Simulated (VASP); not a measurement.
# Rb4Ge2F11 (a cell with a defect) in VASP: a series of runs

Runs on Rb4Ge2F11 (a cell with a defect). Level: PBE. Tasks: single point.

Program: VASP 6.6.1. These are calculated values, not measurements. Logs are shortened: lines on timing, memory, paths and dates and some standing lists are left out, and cuts for length are marked.

### Step 1. The structure

The cell holds a defect, 17 atoms: a = 5.892 Å, b = 5.892 Å, c = 9.698 Å, α = 90.00°, β = 90.00°, γ = 120.00°.

### Step 2. Single point, PBE

Input file INCAR:

```
ALGO = Normal
EDIFF = 1E-6
ENCUT = 520
GGA = PE
ISIF = 2
ISMEAR = -1
LASPH = True
LCHARG = False
LREAL = Auto
LWAVE = False
NBANDS = 84
NELM = 60
PREC = Accurate
SIGMA = 0.1
```

Input file KPOINTS:

```
k-points
0
Gamma
  3 3 2
```

Input file POSCAR:

```
Rb4Ge2F11
1.0
    5.8919780900      0.0000006300      0.0000000000
   -2.9459890000      5.1026027400      0.0000000000
    0.0000000000      0.0000000000      9.6984780000
Rb F Ge
4 11 2
Direct
    0.3304878965      0.6623923053      0.3553606040
    0.6758027834      0.3529446963      0.1428645814
    0.3340441601      0.6693469909      0.8498970663
    0.6666313040      0.3345386006      0.6669440298
    0.1591608891      0.8744878108      0.1109017312
    0.1631083403      0.3276257201      0.0933656807
    0.7139313720      0.8744883303      0.1108448150
    1.0671195643      0.1356818006      0.3448478205
    0.7999456476      0.6012311074      0.4096939747
    0.1985178363      0.8500210767      0.6045869259
    0.1469675424      0.2951044759      0.6051161842
    0.6504090458      0.8502332655      0.6044299941
    0.8500159281      0.1495929633      0.8912133430
    0.2983551305      0.1496132172      0.8912825291
    0.8534741150      0.7082133661      0.9003801421
    0.0063426273      0.0139961897      0.0012097775
   -0.0214456544     -0.0417249779      0.5147865469
```

Potentials or basis: VASP PAW PBE potentials, release 64 (Rb_sv, F, Ge_d).

Command:

```sh
$ cat potpaw_PBE.64/Rb_sv/POTCAR potpaw_PBE.64/F/POTCAR potpaw_PBE.64/Ge_d/POTCAR > POTCAR
$ mpirun -np 1 vasp_std > vasp.out
```

OUTCAR:

```text
EDIFF = 1E-6
   ENCUT = 520
   GGA = PE
   ISIF = 2
   ISMEAR = -1
   LASPH = True
   LREAL = Auto
   NELM = 60
   PREC = Accurate

 ion  position               nearest neighbor table
   1  0.330  0.662  0.355-   8 2.69  12 2.92  10 2.92   9 3.01   9 3.01   6 3.06  11 3.06   5 3.08
                             7 3.08  17 3.65  17 3.65   8 3.81   8 3.81  17 3.91   2 3.93   2 3.93
   2  0.676  0.353  0.143-   9 2.88   7 2.95   5 2.95  15 2.97   5 2.98   7 2.98   6 2.99   6 2.99
                            14 3.11  13 3.11  16 3.64  16 3.68  16 3.68   8 3.71   8 3.71   1 3.93
   3  0.334  0.669  0.850-  10 2.88  12 2.88   6 2.94  13 2.97  14 2.97  13 2.99  14 2.99  15 2.99
                            15 2.99  11 3.05   7 3.19   5 3.19  16 3.65  16 3.73  16 3.73   4 3.83
   4  0.667  0.335  0.667-   9 2.84  12 2.87  10 2.87  13 2.87  14 2.87  15 2.96  11 3.01  11 3.01
                            10 3.15  12 3.15  17 3.51  17 3.81  17 3.81   3 3.83   3 3.84   3 3.84
   5  0.159  0.874  0.111-  16 1.83   2 2.95   2 2.98   1 3.08   3 3.19
   6  0.163  0.328  0.093-  16 1.83   3 2.94   2 2.99   2 2.99   1 3.06
   7  0.714  0.874  0.111-  16 1.83   2 2.95   2 2.98   1 3.08   3 3.19
   8  0.067  0.136  0.345-  17 1.88   1 2.69   2 3.71   2 3.71   1 3.81   1 3.81
   9  0.800  0.601  0.410-  17 2.09   4 2.84   2 2.88   1 3.01   1 3.01
  10  0.199  0.850  0.605-  17 1.92   4 2.87   3 2.88   1 2.92   4 3.15
  11  0.147  0.295  0.605-  17 1.93   4 3.01   4 3.01   3 3.05   1 3.06
  12  0.650  0.850  0.604-  17 1.92   4 2.87   3 2.88   1 2.92   4 3.15
  13  0.850  0.150  0.891-  16 1.83   4 2.87   3 2.97   3 2.99   2 3.11
  14  0.298  0.150  0.891-  16 1.83   4 2.87   3 2.97   3 2.99   2 3.11
  15  0.853  0.708  0.900-  16 1.84   4 2.96   2 2.97   3 2.99   3 2.99
  16  0.006  0.014  0.001-   5 1.83   7 1.83   6 1.83  14 1.83  13 1.83  15 1.84   2 3.64   3 3.65
                             2 3.68   2 3.68   3 3.73   3 3.73
  17  0.979  0.958  0.515-   8 1.88  12 1.92  10 1.92  11 1.93   9 2.09   4 3.51   1 3.65   1 3.65
                             4 3.81   4 3.81   1 3.91

  LATTYP: Found a hexagonal cell.
 ALAT       =     5.8919780900
 C/A-ratio  =     1.6460478725

  Lattice vectors:

 A1 = (   5.8919780900,   0.0000006300,   0.0000000000)
 A2 = (  -2.9459890000,   5.1026027400,   0.0000000000)
 A3 = (   0.0000000000,   0.0000000000,   9.6984780000)

Analysis of symmetry for initial positions (statically):
=====================================================================
 Subroutine PRICEL returns:
 Original cell was already a primitive cell.

 Routine SETGRP: Setting up the symmetry group for a
 hexagonal supercell.

 Subroutine GETGRP returns: Found  1 space group operations
 (whereof  1 operations were pure point group operations)
 out of a pool of 24 trial point group operations.

The static configuration has the point symmetry C_1 .

Analysis of symmetry for dynamics (positions and initial velocities):
=====================================================================
 Subroutine PRICEL returns:
 Original cell was already a primitive cell.

 Routine SETGRP: Setting up the symmetry group for a
 hexagonal supercell.

 Subroutine GETGRP returns: Found  1 space group operations
 (whereof  1 operations were pure point group operations)
 out of a pool of 24 trial point group operations.

The dynamic configuration has the point symmetry C_1 .

 Subroutine INISYM returns: Found  1 space group operations
 (whereof  1 operations are pure point group operations),
 and found     1 'primitive' translations

----------------------------------------------------------------------------------------

                                     Primitive cell

  volume of cell :     291.5792

  direct lattice vectors                    reciprocal lattice vectors
     5.891978090  0.000000630  0.000000000     0.169722277  0.097989200  0.000000000
    -2.945989000  5.102602740  0.000000000    -0.000000021  0.195978403  0.000000000
     0.000000000  0.000000000  9.698478000     0.000000000  0.000000000  0.103108962

  length of vectors
     5.891978090  5.891978098  9.698478000     0.195978404  0.195978403  0.103108962

  position of ions in fractional coordinates (direct lattice)
     0.330487897  0.662392305  0.355360604
     0.675802783  0.352944696  0.142864581
     0.334044160  0.669346991  0.849897066
     0.666631304  0.334538601  0.666944030
     0.159160889  0.874487811  0.110901731
     0.163108340  0.327625720  0.093365681
[... 9 lines left out ...]
     0.006342627  0.013996190  0.001209778
     0.978554346  0.958275022  0.514786547

  ion indices of the primitive-cell ions
   primitive index   ion index
                 1           1
                 2           2
                 3           3
                 4           4
                 5           5
                 6           6
[... 9 lines left out ...]
                16          16
                17          17

----------------------------------------------------------------------------------------

 KPOINTS: k-points

Automatic generation of k-mesh.
 Grid dimensions read from file:
 generate k-points for:    3    3    2

 Generating k-lattice:

  Cartesian coordinates                     Fractional coordinates (reciprocal lattice)
     0.056574092  0.032663067  0.000000000     0.333333333  0.000000000  0.000000000
    -0.000000007  0.065326134  0.000000000    -0.000000000  0.333333333  0.000000000
     0.000000000  0.000000000  0.051554481     0.000000000  0.000000000  0.500000000

  Length of vectors
     0.065326135  0.065326134  0.051554481

  Shift w.r.t. Gamma in fractional coordinates (k-lattice)
     0.000000000  0.000000000  0.000000000

 Subroutine IBZKPT returns following result:
 ===========================================

 Found     10 irreducible k-points:

 Following reciprocal coordinates:
            Coordinates               Weight
  0.000000  0.000000  0.000000      1.000000
  0.333333 -0.000000  0.000000      2.000000
  0.000000  0.333333  0.000000      2.000000
 -0.333333  0.333333  0.000000      2.000000
  0.333333  0.333333  0.000000      2.000000
  0.000000  0.000000  0.500000      1.000000
  0.333333 -0.000000  0.500000      2.000000
  0.000000  0.333333  0.500000      2.000000
 -0.333333  0.333333  0.500000      2.000000
  0.333333  0.333333  0.500000      2.000000
   k-points           NKPTS =     10   k-points in BZ     NKDIM =     10   number of bands    NBANDS=     84
   number of dos      NEDOS =    301   number of ions     NIONS =     17
   total plane-waves  NPLWV = 165888
   dimension x,y,z NGX =    48 NGY =   48 NGZ =   72
   dimension x,y,z NGXF=    96 NGYF=   96 NGZF=  144
   ions per type =               4  11   2
   NGX,Y,Z   is equivalent  to a cutoff of  13.54, 13.54, 12.34 a.u.
   NGXF,Y,Z  is equivalent  to a cutoff of  27.09, 27.09, 24.68 a.u.
 SYSTEM =  unknown system
   PREC   = accura    normal or accurate (medium, high low for compatibility)
   ISTART =      0    job   : 0-new  1-cont  2-samecut
   ICHARG =      2    charge: 1-file 2-atom 10-const
   ISPIN  =      1    spin polarized calculation?
   LNONCOLLINEAR =      F non collinear calculations
   LSORBIT =      F    spin-orbit coupling
   LASPH  =      T    aspherical Exc in radial PAW
   ENCUT  =  520.0 eV  38.22 Ry    6.18 a.u.  10.96 10.96 18.03*2*pi/ulx,y,z
   NELM   =     60;   NELMIN=  2; NELMDL= -5     # of ELM steps
   EDIFF  = 0.1E-05   stopping-criterion for ELM
   LREAL  =      T    real-space projection
   EDIFFG = 0.1E-04   stopping-criterion for IOM
   NSW    =      0    number of steps for IOM
[... 5 lines left out ...]
   TEBEG  =    0.0;   TEEND  =   0.0 temperature during run
   PSTRESS=    0.0 pullay stress
   NELECT =     141.0000    total number of electrons
   NUPDOWN=      -1.0000    fix difference up-down
   EMIN   =  10.00;   EMAX   =-10.00  energy-range for DOS
   EFERMI =   0.00;   METHOD = LEGACY
   ISMEAR =    -1;   SIGMA  =   0.10  broadening in eV -4-tet -1-fermi 0-gaus
   EFERMI_NEDOS =   21; number of points for ismear=-14 and -15
   IALGO  =     38    algorithm
   IMIX   =      4    mixing-type and parameters
     AMIX     =   0.40;   BMIX     =  1.00
     AMIX_MAG =   1.60;   BMIX_MAG =  1.00
  volume/ion in A,a.u.               =      17.15       115.75
  Fermi-wavevector in a.u.,A,eV,Ry     =   1.284978  2.428256 22.465512  1.651169
  Thomas-Fermi vector in A             =   2.417140
   LORBIT       =      0    0 simple, 1 ext, 2 COOP (PROOUT), +10 PAW based schemes
   GGA     = PE    functional components
   LHFCALC =     F    Hartree Fock is set to
   AEXX    =    0.0000 exact exchange contribution
   IVDW    =     0    specifies the selected vdW correction
   LEPSILON=     F    determine dielectric tensor
   LRPA    =     F    only Hartree local field effects (RPA)
 non-spin polarized calculation
  energy-cutoff  :      520.00
  volume of cell :      291.58
 maximum number of plane-waves:      7866
 NGX is ok and might be reduce to    48
   NGX = 21   NGY = 21   NGZ = 37

 number of electron     140.9999974 magnetization

 Free energy of the ion-electron system (eV)
  ---------------------------------------------------
  ext. energy  EPLUGINS =         0.00000000
  ---------------------------------------------------
  free energy    TOTEN  =       -76.52348732 eV

  energy without entropy =      -76.41200182  energy(sigma->0) =      -76.46774457

 E-fermi :   2.1121     XC(G=0):  -8.8167

 val. band max:        2.0510951189   @ k =   0.0000   0.3333   0.5000
 cond. band min:       2.1145464991   @ k =   0.3333  -0.0000   0.0000
 fundamental gap:      0.0634513802
 Fermi energy:         2.1120615673

 k-point     1 :       0.0000    0.0000    0.0000
  band No.  band energies     occupation
      1     -25.2594      2.00000
      2     -25.2582      2.00000
      3     -24.9851      2.00000
      4     -24.8629      2.00000
      5     -24.7509      2.00000
      6     -24.6421      2.00000
[... 839 lines left out ...]
     81       8.4223      0.00000
     82       8.4879      0.00000
 [bands above 82 left out]

------------------------ aborting loop because EDIFF is reached ----------------------------------------

  FORCE on cell =-STRESS in cart. coord.  units (eV):
  Direction    XX          YY          ZZ          XY          YZ          ZX
  --------------------------------------------------------------------------------------
  -------------------------------------------------------------------------------------
  Total        4.0668467      4.2515309      4.5396420     -0.0025852     -0.6545295     -0.0031184
  in kB       22.3466226     23.3614301     24.9445511     -0.0142051     -3.5965269     -0.0171349
  external PRESSURE =      23.5508679 kB  Pullay stress =       0.0000000 kB

 VOLUME and BASIS-vectors are now :
 -----------------------------------------------------------------------------
  energy-cutoff  :      520.00
  volume of cell :      291.58
      direct lattice vectors                 reciprocal lattice vectors
     5.891978090  0.000000630  0.000000000     0.169722277  0.097989200  0.000000000
    -2.945989000  5.102602740  0.000000000    -0.000000021  0.195978403  0.000000000
     0.000000000  0.000000000  9.698478000     0.000000000  0.000000000  0.103108962

 POSITION                                       TOTAL-FORCE (eV/Angst)
 -----------------------------------------------------------------------------------
     -0.00417      3.37993      3.44646         0.000635      0.014812     -0.013273
      2.94204      1.80094      1.38557        -0.000027     -0.001109      0.008612
     -0.00371      3.41541      8.24271         0.000413      0.002201      0.004536
      2.94223      1.70702      6.46834         0.000060      0.011080      0.015989
     -1.63846      4.46216      1.07558         0.056732     -0.026785      0.040909
     -0.00415      1.67174      0.90551        -0.001026      0.061229      0.035668
[... 9 lines left out ...]
     -0.00386      0.07142      0.01173         0.000048      0.012082      0.025340
      2.94255      4.88970      4.99265         0.003496     -0.059580      0.019811
 -----------------------------------------------------------------------------------
    total drift:                               -0.002322      0.006789     -0.001660

  FREE ENERGIE OF THE ION-ELECTRON SYSTEM (eV)
  ---------------------------------------------------
  free  energy   TOTEN  =       -76.5234873150 eV

  energy  without entropy=      -76.4120018246  energy(sigma->0) =      -76.46774457
```

It took 5.8 min on 1 thread of Intel Xeon Platinum 8559C (Emerald Rapids), shared host; peak memory 0.46 GiB.

What came out:

```
Free energy            : -76.5235 eV
Pressure               : 2.4 GPa
Largest force          : 0.088 eV/Å
Band gap on the k mesh : none (metal or under the smearing width)
```

Forces in eV/Å, atoms in the order of the input:
```
Rb   0.001  0.015 -0.013
Rb   0.000 -0.001  0.009
Rb   0.000  0.002  0.005
Rb   0.000  0.011  0.016
F    0.057 -0.027  0.041
F   -0.001  0.061  0.036
F   -0.058 -0.028  0.041
F   -0.001  0.039 -0.079
F    0.001 -0.026 -0.008
F    0.022 -0.014  0.019
F   -0.001  0.060  0.029
F   -0.027 -0.016  0.020
F   -0.057  0.021 -0.055
F    0.059  0.022 -0.058
F    0.003 -0.072 -0.047
Ge   0.000  0.012  0.025
Ge   0.003 -0.060  0.020
```

Stress tensor (GPa, compression positive):
```
 2.23  0.00  0.00
 0.00  2.34 -0.36
 0.00 -0.36  2.49
```

Levels at points of the mesh, in eV from the Fermi level:
```
           k point  band 67  band 68  band 69  band 70  band 71  band 72  band 73  band 74
(0.00, 0.00, 0.00)    -4.69    -4.60    -4.51    -4.43    -0.44     1.62     3.37     3.90
(0.00, 0.00, 0.50)    -4.70    -4.67    -4.51    -4.43    -0.36     1.59     3.32     3.88
```

Caveat: the k mesh is coarse (spacing up to 0.41 Å⁻¹), so the values aren't converged; an odd number of electrons without spin polarisation forces a metal; a magnetic or distorted state may lie lower.

### Step 3. Single point, PBE

Input file INCAR:

```
  PREC = Accurate
  ENCUT = 520
  EDIFF = 1E-6
  ISMEAR = -1
  SIGMA = 0.1
  LREAL = Auto
  LASPH = T
  NELM = 80
  ALGO = Normal
  ISIF = 2
  LWAVE = F
  LCHARG = F
  GGA = PE
  NBANDS = 84
```

Input file KPOINTS:

```
Automatic mesh
0
Gamma
  3 3 2
```

Input file POSCAR:

```
Rb4Ge2F11
1.0
    5.8919780900      0.0000006300      0.0000000000
   -2.9459890000      5.1026027400      0.0000000000
    0.0000000000      0.0000000000      9.6984780000
Rb F Ge
4 11 2
Direct
    0.3261275393      0.6593858009      0.3566324531
    0.6696110091      0.3490129781      0.1434967425
    0.3316865336      0.6692023591      0.8491985031
    0.6604870403      0.3316163672      0.6616526841
    0.1604177665      0.8675684008      0.1063077114
    0.1604229142      0.3203858858      0.0988438598
    0.7189346051      0.8741790757      0.1154190379
    1.2219909564      0.1356029982      0.3588671336
    0.8156598298      0.6228675145      0.4059731847
    0.1643980786      0.8600293066      0.5995337619
    0.1334764100      0.2972923806      0.5989971829
    0.6609140946      0.8291216854      0.6148845211
    0.8499564409      0.1501060348      0.8940659555
    0.2980582994      0.1523484880      0.8908674124
    0.8504797462      0.7072663988      0.9003675628
    0.0064629956      0.0115682131      0.0015463251
   -0.0284344925     -0.0291468863      0.5000290767
```

Potentials or basis: VASP PAW PBE potentials, release 64 (Rb_sv, F, Ge_d).

Command:

```sh
$ cat potpaw_PBE.64/Rb_sv/POTCAR potpaw_PBE.64/F/POTCAR potpaw_PBE.64/Ge_d/POTCAR > POTCAR
$ mpirun -np 1 vasp_std > vasp.out
```

Wall time 5.5 min (1 thread of Intel Xeon Platinum 8559C (Emerald Rapids), shared host); peak memory 0.46 GiB.

It converged, with:

- Free energy: -76.9691 eV
- Pressure: 1.7 GPa
- Largest force: 0.522 eV/Å
- Band gap on the k mesh: none (metal or under the smearing width)

Forces on the atoms (eV/Å):
```
Rb  -0.028 -0.005 -0.008
Rb  -0.035 -0.013  0.013
Rb  -0.029  0.000 -0.004
Rb  -0.031 -0.009 -0.013
F    0.052 -0.051  0.017
F   -0.014  0.043  0.072
F   -0.059 -0.025  0.073
F    0.520  0.038  0.014
F    0.000  0.017 -0.043
F   -0.079  0.004  0.017
F   -0.069  0.067  0.003
F   -0.003 -0.084  0.088
F   -0.079  0.026 -0.033
F    0.030  0.035 -0.055
F   -0.032 -0.072 -0.047
Ge  -0.020 -0.002  0.016
Ge  -0.123  0.031 -0.110
```

Stress tensor (GPa, compression positive):
```
 1.55  0.45 -0.14
 0.45  1.77 -0.21
-0.14 -0.21  1.84
```

Levels at points of the mesh, in eV from the Fermi level:
```csv
k point,band 69,band 70,band 71,band 72,band 73,band 74
"(0.00, 0.00, 0.00)",-4.19,-3.93,-0.36,2.11,3.66,4.91
"(0.00, 0.00, 0.50)",-4.18,-3.93,-0.30,2.08,3.67,4.68
```

Caveat: the k mesh is coarse (spacing up to 0.41 Å⁻¹), so the values aren't converged; an odd number of electrons without spin polarisation forces a metal; a magnetic or distorted state may lie lower.
